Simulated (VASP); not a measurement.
ScCo, 2 atoms in the cell. Symmetry: Pm-3m, No. 221, cubic system. The conventional cell has a = 3.145 Å, b = 3.145 Å, c = 3.145 Å, α = 90.00°, β = 90.00°, γ = 90.00°. Co (site symmetry m-3m) has 8 Sc at 2.72 Å as nearest neighbours. Around Sc (site symmetry m-3m) lie 8 Co at 2.72 Å. 

```yaml
Program: VASP 6.6.1
Task: single point
Functional: PBE
Potentials_or_basis: VASP PAW PBE potentials, release 64 (Co, Sc_sv)
Cutoff: 520 eV
k_mesh: 8 × 8 × 8
Occupations: fermi-dirac, width 0.05 eV
Spin: collinear spin, ferromagnetic start
Starting_moments: "[2.0, 0.0] μB"
Further_INCAR_settings: ALGO = Normal; EDIFF = 1e-07; NBANDS = 21
```

Potentials or basis: VASP PAW PBE potentials, release 64 (Co, Sc_sv).

The run is started by

```bash
$ cat potpaw_PBE.64/Co/POTCAR potpaw_PBE.64/Sc_sv/POTCAR > POTCAR
$ mpirun -np 1 vasp_std > vasp.out
```

Hardware: 1 thread of AMD EPYC 7R43 64-Core Processor (Zen 3) (shared host).

Task: Estimate the wall time of this run.

Result: Run time: 75 s on 1 thread of AMD EPYC 7R43 64-Core Processor (Zen 3), on a shared host, peak memory 0.13 GiB. Counts: scf iterations 18, k points 35.
